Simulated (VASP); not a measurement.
# Rb2Pd (I4/mmm) in VASP: a series of runs, part 2 of 2

VASP 6.6.1. Earlier steps stand in the parts before.

**3. Single point, r2SCAN (strain -0.030 along x and y, +0.000 along z)**

File POSCAR:

```
Rb2Pd
1.0
    0.0000000000      3.9995214600      4.1232180000
    3.9995214600      0.0000000000      4.1232180000
    3.9995214600      3.9995214600      0.0000000000
Rb Pd
2 1
Direct
    0.2500000000      0.2500000000      0.2500000000
    0.7500000000      0.7500000000      0.7500000000
    0.0000000000      0.0000000000      0.0000000000
```

File INCAR.step1:

```
SYSTEM = Rb2Pd
  ALGO = Normal
  EDIFF = 1E-4
  ENCUT = 520
  GGA = PE
  ISMEAR = 0
  LASPH = .TRUE.
  LCHARG = .FALSE.
  LREAL = .FALSE.
  LWAVE = .TRUE.
  NBANDS = 21
  NELM = 60
  PREC = Accurate
  SIGMA = 0.05
```

File INCAR.step2:

```
SYSTEM = Rb2Pd
  ALGO = Normal
  EDIFF = 1E-6
  ENCUT = 520
  ISIF = 2
  ISMEAR = 0
  ISTART = 1
  LASPH = .TRUE.
  LCHARG = .TRUE.
  LELF = .TRUE.
  LMIXTAU = .TRUE.
  LREAL = .FALSE.
  LVHAR = .TRUE.
  LWAVE = .FALSE.
  METAGGA = R2SCAN
  NBANDS = 21
  NELM = 60
  PREC = Accurate
  SIGMA = 0.05
```

File KPOINTS:

```
k-points
0
G
  6 6 6
  0 0 0
```

Potentials or basis: VASP PAW PBE potentials, release 64 (Rb_sv, Pd).

Command:

```bash
> cat potpaw_PBE.64/Rb_sv/POTCAR potpaw_PBE.64/Pd/POTCAR > POTCAR
> cp INCAR.step1 INCAR
> mpirun -np 1 vasp_std > vasp.out
> cp INCAR.step2 INCAR
> mpirun -np 1 vasp_std > vasp.out
```

OUTCAR:

```text
SYSTEM = Rb2Pd
   EDIFF = 1E-6
   ENCUT = 520
   ISIF = 2
   ISMEAR = 0
   ISTART = 1
   LASPH = .TRUE.
   LREAL = .FALSE.
   METAGGA = R2SCAN
   NELM = 60
   PREC = Accurate

 ion  position               nearest neighbor table
   1  0.250  0.250  0.250-   3 3.50   3 3.50   3 3.50   3 3.50   2 4.00   2 4.00   2 4.00   2 4.00
                             2 4.12   2 4.12
   2  0.750  0.750  0.750-   3 3.50   3 3.50   3 3.50   3 3.50   1 4.00   1 4.00   1 4.00   1 4.00
                             1 4.12   1 4.12
   3  0.000  0.000  0.000-   2 3.50   2 3.50   2 3.50   1 3.50   2 3.50   1 3.50   1 3.50   1 3.50

  LATTYP: Found a body centered tetragonal cell.
 ALAT       =     5.6561774917
 C/A-ratio  =     1.4579521262

  Lattice vectors:

 A1 = (  -3.9995214600,   0.0000000000,   4.1232180000)
 A2 = (   3.9995214600,   0.0000000000,   4.1232180000)
 A3 = (   0.0000000000,   3.9995214600,  -4.1232180000)

Analysis of symmetry for initial positions (statically):
=====================================================================
 Subroutine PRICEL returns:
 Original cell was already a primitive cell.

[... 165 lines left out ...]
  ---------------------------------------------------
  ext. energy  EPLUGINS =         0.00000000
  ---------------------------------------------------
  free energy    TOTEN  =       -50.45236389 eV

  energy without entropy =      -50.45236389  energy(sigma->0) =      -50.45236389

 E-fermi :   1.0279     XC(G=0):  -7.5867

 val. band max:        0.7857750985   @ k =   0.5000   0.0000   0.5000
 cond. band min:       1.7950316849   @ k =   0.5000  -0.0000   0.0000
 fundamental gap:      1.0092565864
 Fermi energy:         1.0278597492

 k-point     1 :       0.0000    0.0000    0.0000
  band No.  band energies     occupation
      1     -27.7048      2.00000
      2     -27.6312      2.00000
      3     -11.4198      2.00000
      4     -11.4198      2.00000
      5     -11.3407      2.00000
      6     -11.1183      2.00000
[... 565 lines left out ...]
     20       5.9802      0.00000
     21       6.6616      0.00000

 [... further k-points ...]
[... 5 lines left out ...]
  --------------------------------------------------------------------------------------
  -------------------------------------------------------------------------------------
  Total        0.1790748      0.1790748     -0.2065384      0.0000000     -0.0000000     -0.0000000
  in kB        2.1750173      2.1750173     -2.5085863      0.0000000     -0.0000000     -0.0000000
  external PRESSURE =       0.6138161 kB  Pullay stress =       0.0000000 kB

 VOLUME and BASIS-vectors are now :
 -----------------------------------------------------------------------------
  energy-cutoff  :      520.00
  volume of cell :      131.91
      direct lattice vectors                 reciprocal lattice vectors
     0.000000000  3.999521460  4.123218000    -0.125014956  0.125014956  0.121264507
     3.999521460  0.000000000  4.123218000     0.125014956 -0.125014956  0.121264507
     3.999521460  3.999521460  0.000000000     0.125014956  0.125014956 -0.121264507

 POSITION                                       TOTAL-FORCE (eV/Angst)
 -----------------------------------------------------------------------------------
      1.99976      1.99976      2.06161         0.000000      0.000000     -0.000000
      5.99928      5.99928      6.18483        -0.000000     -0.000000      0.000000
      0.00000      0.00000      0.00000         0.000000      0.000000     -0.000000
 -----------------------------------------------------------------------------------
    total drift:                               -0.000000     -0.000000      0.000000

  FREE ENERGIE OF THE ION-ELECTRON SYSTEM (eV)
  ---------------------------------------------------
  free  energy   TOTEN  =       -50.4523638852 eV

  energy  without entropy=      -50.4523638852  energy(sigma->0) =      -50.45236389
```

OUTCAR.step1:

```text
SYSTEM = Rb2Pd
   EDIFF = 1E-4
   ENCUT = 520
   GGA = PE
   ISMEAR = 0
[... 805 lines left out ...]
      1.99976      1.99976      2.06161        -0.000000     -0.000000     -0.000000
      5.99928      5.99928      6.18483         0.000000      0.000000      0.000000
      0.00000      0.00000      0.00000         0.000000     -0.000000     -0.000000
 -----------------------------------------------------------------------------------
    total drift:                               -0.000000     -0.000000      0.000000

  FREE ENERGIE OF THE ION-ELECTRON SYSTEM (eV)
  ---------------------------------------------------
  free  energy   TOTEN  =        -6.7666326861 eV

  energy  without entropy=       -6.7666326861  energy(sigma->0) =       -6.76663269
```

OSZICAR.step1:

```text
N       E                     dE             d eps       ncg     rms          rms(c)
DAV:   1     0.168891655572E+03    0.16889E+03   -0.11893E+04  1260   0.111E+03
DAV:   2     0.371832502703E+01   -0.16517E+03   -0.15693E+03  1651   0.236E+02
DAV:   3    -0.720744253599E+01   -0.10926E+02   -0.10870E+02  1691   0.592E+01
DAV:   4    -0.779548114429E+01   -0.58804E+00   -0.58758E+00  1939   0.913E+00
DAV:   5    -0.780287243418E+01   -0.73913E-02   -0.73911E-02  1647   0.116E+00    0.462E+00
DAV:   6    -0.691339337336E+01    0.88948E+00   -0.47492E+00  1396   0.835E+00    0.451E+00
DAV:   7    -0.681370039711E+01    0.99693E-01   -0.55465E-01  1722   0.360E+00    0.220E+00
DAV:   8    -0.676056664286E+01    0.53134E-01   -0.19492E-01  1360   0.186E+00    0.495E-01
DAV:   9    -0.676373397327E+01   -0.31673E-02   -0.27959E-02  1695   0.686E-01    0.286E-01
DAV:  10    -0.676617014772E+01   -0.24362E-02   -0.48132E-03  1320   0.341E-01    0.470E-02
DAV:  11    -0.676640453005E+01   -0.23438E-03   -0.33473E-04  1218   0.999E-02    0.364E-02
DAV:  12    -0.676662437978E+01   -0.21985E-03   -0.46615E-04  1100   0.834E-02    0.117E-02
DAV:  13    -0.676663268609E+01   -0.83063E-05   -0.66716E-05  1110   0.391E-02
   1 F= -.67666327E+01 E0= -.67666327E+01  d E =-.421619E-20
```

Run time: 10 min. Hardware: 1 thread of Intel Xeon 8259CL, shared host; peak memory 0.38 GiB.

What came out:

```
Free energy            : -50.4524 eV
Pressure               : 0.1 GPa
Band gap on the k mesh : 1.01 eV (least direct gap 1.11 eV)
```

Caveat: the cell differs from its parent crystal (strain -0.030 along x and y, +0.000 along z); the PAW data sets were made with another functional, which shifts forces and pressure a little. A k mesh can miss the band edges.

**4. Single point, r2SCAN (strain -0.015 along x and y, -0.030 along z)**

File POSCAR:

```
Rb2Pd
1.0
    0.0000000000      4.0613697300      3.9995214600
    4.0613697300      0.0000000000      3.9995214600
    4.0613697300      4.0613697300      0.0000000000
Rb Pd
2 1
Direct
    0.2500000000      0.2500000000      0.2500000000
    0.7500000000      0.7500000000      0.7500000000
    0.0000000000      0.0000000000      0.0000000000
```

File INCAR.step1:

```
SYSTEM = Rb2Pd
PREC = Accurate
ENCUT = 520
ISMEAR = 0
SIGMA = 0.05
LREAL = .FALSE.
LASPH = .TRUE.
NELM = 80
NBANDS = 21
GGA = PE
ALGO = Normal
EDIFF = 1E-4
LWAVE = .TRUE.
LCHARG = .FALSE.
```

File INCAR.step2:

```
SYSTEM = Rb2Pd
PREC = Accurate
ENCUT = 520
EDIFF = 1E-6
ISMEAR = 0
SIGMA = 0.05
LREAL = .FALSE.
LASPH = .TRUE.
NELM = 80
ALGO = Normal
ISIF = 2
LWAVE = .FALSE.
LCHARG = .FALSE.
METAGGA = R2SCAN
LMIXTAU = .TRUE.
NBANDS = 21
ISTART = 1
```

File KPOINTS:

```
regular mesh
0
G
  6 6 6
  0 0 0
```

Command:

```bash
> cat potpaw_PBE.64/Rb_sv/POTCAR potpaw_PBE.64/Pd/POTCAR > POTCAR
> cp INCAR.step1 INCAR
> mpirun -np 1 vasp_std > vasp.out
> cp INCAR.step2 INCAR
> mpirun -np 1 vasp_std > vasp.out
```

It took 11 min on 1 thread of Intel Xeon 8259CL, shared host; peak memory 0.35 GiB.

It converged, with:

| Quantity | Value |
| --- | --- |
| Free energy | -50.4553 eV |
| Pressure | 0.1 GPa |
| Band gap on the k mesh | 1.01 eV (least direct gap 1.14 eV) |

Stress tensor (GPa, compression positive):
```
0.00 0.00 0.00
0.00 0.00 0.00
0.00 0.00 0.23
```

Levels at points of the mesh, in eV from the valence-band top:
| k point | band 12 | band 13 | band 14 | band 15 | band 16 | band 17 |
| --- | --- | --- | --- | --- | --- | --- |
| (0.00, 0.00, 0.00) | -0.62 | -0.62 | -0.62 | 2.61 | 2.61 | 2.66 |
| (0.50, 0.00, 0.00) | -0.66 | -0.65 | -0.37 | 1.01 | 3.47 | 3.54 |
| (0.50, 0.50, 0.00) | -0.66 | -0.64 | 0.00 | 1.18 | 2.62 | 3.79 |
| (0.50, 0.00, 0.50) | -0.66 | -0.64 | -0.02 | 1.12 | 2.59 | 3.84 |

Caveat: the cell differs from its parent crystal (strain -0.015 along x and y, -0.030 along z); the PAW data sets were made with another functional, which shifts forces and pressure a little. A k mesh can miss the band edges.

**5. Single point, r2SCAN (strain -0.015 along x and y, +0.000 along z)**

File POSCAR:

```
Rb2Pd
1.0
    0.0000000000      4.0613697300      4.1232180000
    4.0613697300      0.0000000000      4.1232180000
    4.0613697300      4.0613697300      0.0000000000
Rb Pd
2 1
Direct
    0.2500000000      0.2500000000      0.2500000000
    0.7500000000      0.7500000000      0.7500000000
    0.0000000000      0.0000000000      0.0000000000
```

File INCAR.step1:

```
SYSTEM = Rb2Pd
ALGO = Normal
EDIFF = 1E-4
ENCUT = 520
GGA = PE
ISMEAR = 0
LASPH = .True.
LCHARG = .False.
LREAL = .False.
LWAVE = .True.
NBANDS = 21
NELM = 80
PREC = Accurate
SIGMA = 0.05
```

File INCAR.step2:

```
SYSTEM = Rb2Pd
ALGO = Normal
EDIFF = 1E-6
ENCUT = 520
ISIF = 2
ISMEAR = 0
ISTART = 1
LASPH = .True.
LCHARG = .False.
LMIXTAU = .True.
LREAL = .False.
LWAVE = .False.
METAGGA = R2SCAN
NBANDS = 21
NELM = 80
PREC = Accurate
SIGMA = 0.05
```

File KPOINTS:

```
k-points
0
Gamma
  6 6 6
  0 0 0
```

Command:

```bash
> cat potpaw_PBE.64/Rb_sv/POTCAR potpaw_PBE.64/Pd/POTCAR > POTCAR
> cp INCAR.step1 INCAR
> mpirun -np 1 vasp_std > vasp.out
> cp INCAR.step2 INCAR
> mpirun -np 1 vasp_std > vasp.out
```

Run time: 13 min. Hardware: 1 thread of Intel Xeon 8259CL, shared host; peak memory 0.4 GiB.

Results (log left out):

```yaml
Free_energy: -50.4534 eV
Pressure: -0.2 GPa
Band_gap_on_the_k_mesh: 1.01 eV (least direct gap 1.13 eV)
```

Stress tensor (GPa, compression positive):
```
-0.16  0.00  0.00
 0.00 -0.16  0.00
 0.00  0.00 -0.39
```

Levels at points of the mesh, in eV from the valence-band top:
```csv
k point,band 12,band 13,band 14,band 15,band 16,band 17
"(0.00, 0.00, 0.00)",-0.57,-0.57,-0.57,2.62,2.67,2.67
"(0.50, 0.00, 0.00)",-0.60,-0.59,-0.35,1.01,3.45,3.52
"(0.50, 0.50, 0.00)",-0.61,-0.57,-0.02,1.11,2.58,3.80
"(0.50, 0.00, 0.50)",-0.60,-0.58,0.00,1.16,2.60,3.73
```

Caveat: the cell differs from its parent crystal (strain -0.015 along x and y, +0.000 along z); the PAW data sets were made with another functional, which shifts forces and pressure a little. A k mesh can miss the band edges.

**6. The runs side by side**

```csv
cell,gap on the mesh (eV),pressure (GPa)
"a = 5.700, b = 5.700, c = 5.656 Å, angles 60.3, 60.3, 59.5°, 3 atoms",1.02,0.2
"a = 5.744, b = 5.744, c = 5.656 Å, angles 60.5, 60.5, 59.0°, 3 atoms",1.01,0.1
"a = 5.700, b = 5.700, c = 5.744 Å, angles 59.7, 59.7, 60.5°, 3 atoms",1.01,0.1
"a = 5.788, b = 5.788, c = 5.744 Å, angles 60.3, 60.3, 59.5°, 3 atoms",1.01,-0.2
```

Alike in all rows: task single point; level r2SCAN; potentials or basis VASP PAW PBE potentials, release 64 (Rb_sv, Pd); no spin polarisation; k mesh 6 × 6 × 6; cutoff (eV) 520; smearing gaussian 0.05 eV.

Caveats: the PAW data sets were made with another functional, which shifts forces and pressure a little.

Total energies depend on the potentials used, so only differences within one code and one set of settings carry meaning.
